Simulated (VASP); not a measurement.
# LaB6: pressure against volume scale, fitted and tested on a withheld row

System: LaB6, 1 La and 6 B in the cell, space group Pm-3m. From the study “LaB6 with PBEsol: from relaxation to properties”.

Method: PBEsol; plane waves and PAW (La, B) (VASP 6.6.1). Settings shared by all rows: PAW datasets (La, B), PAW release PBE 64, 7×7×7 k-mesh, ENCUT 420 eV, ISMEAR 0, SIGMA 0.05 eV. Spin-orbit coupling is left out, and with elements this heavy it would split and shift bands near the Fermi level. With an odd electron count and no spin the cell is a metal by construction. Modes at Γ alone can't show that the crystal is stable at other wave vectors. No search among competing phases was made, and a listed structure need not be the one stable at ambient conditions. All values are for a static lattice at zero temperature.

Results; the value marked ? is withheld:

```csv
volume scale,pressure (GPa)
0.94,12.70
0.96,8.07
0.98,?
1,0.02
1.02,-3.48
1.04,-6.66
1.06,-9.57
```

Q: Choose a law, fit it, and give the withheld pressure (volume scale = 0.98).

**Law.** The bulk modulus is B = −dP/d ln V, and it changes with volume, so the pressure is fitted as a parabola in u = ln(V/1). In symbols, P = c0 + c1 u + c2 u², with pressure in GPa.

**Fit.** Least squares on 6 rows gives c0 = 0.023331, c1 = -183.934 and c2 = 334.961.

```
volume scale          u  computed     fit  computed − fit
        0.94  -0.061875     12.70  12.687           0.013
        0.96  -0.040822      8.07   8.090          -0.020
           1          0      0.02   0.023          -0.003
        1.02   0.019803     -3.48  -3.488           0.008
        1.04   0.039221     -6.66  -6.675           0.015
        1.06   0.058269     -9.57  -9.557          -0.013
```

At V = 1, where u = 0, the slope gives B = −dP/d ln V = 184 GPa. The fit crosses zero pressure at u = 1.3e-4, V = 1.

**Prediction.** At volume scale = 0.98, u = -0.020203, so the law predicts 3.876 GPa. The computed value is 3.86 GPa, 0.016 below the prediction (0.4 % of it). The row lies between fitted rows, so this is an interpolation. The miss is about equal to the rms residual of the fit, 0.013.

Wall times in the study that this comes from, which may hold more runs than are used here (VASP, SCF, PBEsol, LaB6, 7 atoms, k-mesh 7×7×7, cutoff 420 eV): 6 runs, 11 to 14 s each, on 4 MPI ranks of Intel Xeon Platinum 8259CL at 2.50GHz (Skylake/Cascade Lake), shared host.

[Lines on the potential files, build, host, timing and source positions are cut from VASP's logs without a mark.]

[Logs are printed without paths, hosts, clocks, repeated set-up lines and the standing remarks that a program may print on its own settings, such as how far it seeks lower states.]

[Hosts, paths, dates, database ids (printed as entryN), source tags and the programs' standing remarks are cut or masked in the printed files.]

[A measured line is paired with the nearest computed mode of its activity, which favours agreement.]

[In band tables of VASP the shares of atoms and orbitals are scaled to a sum of 1 inside the atoms' spheres.]
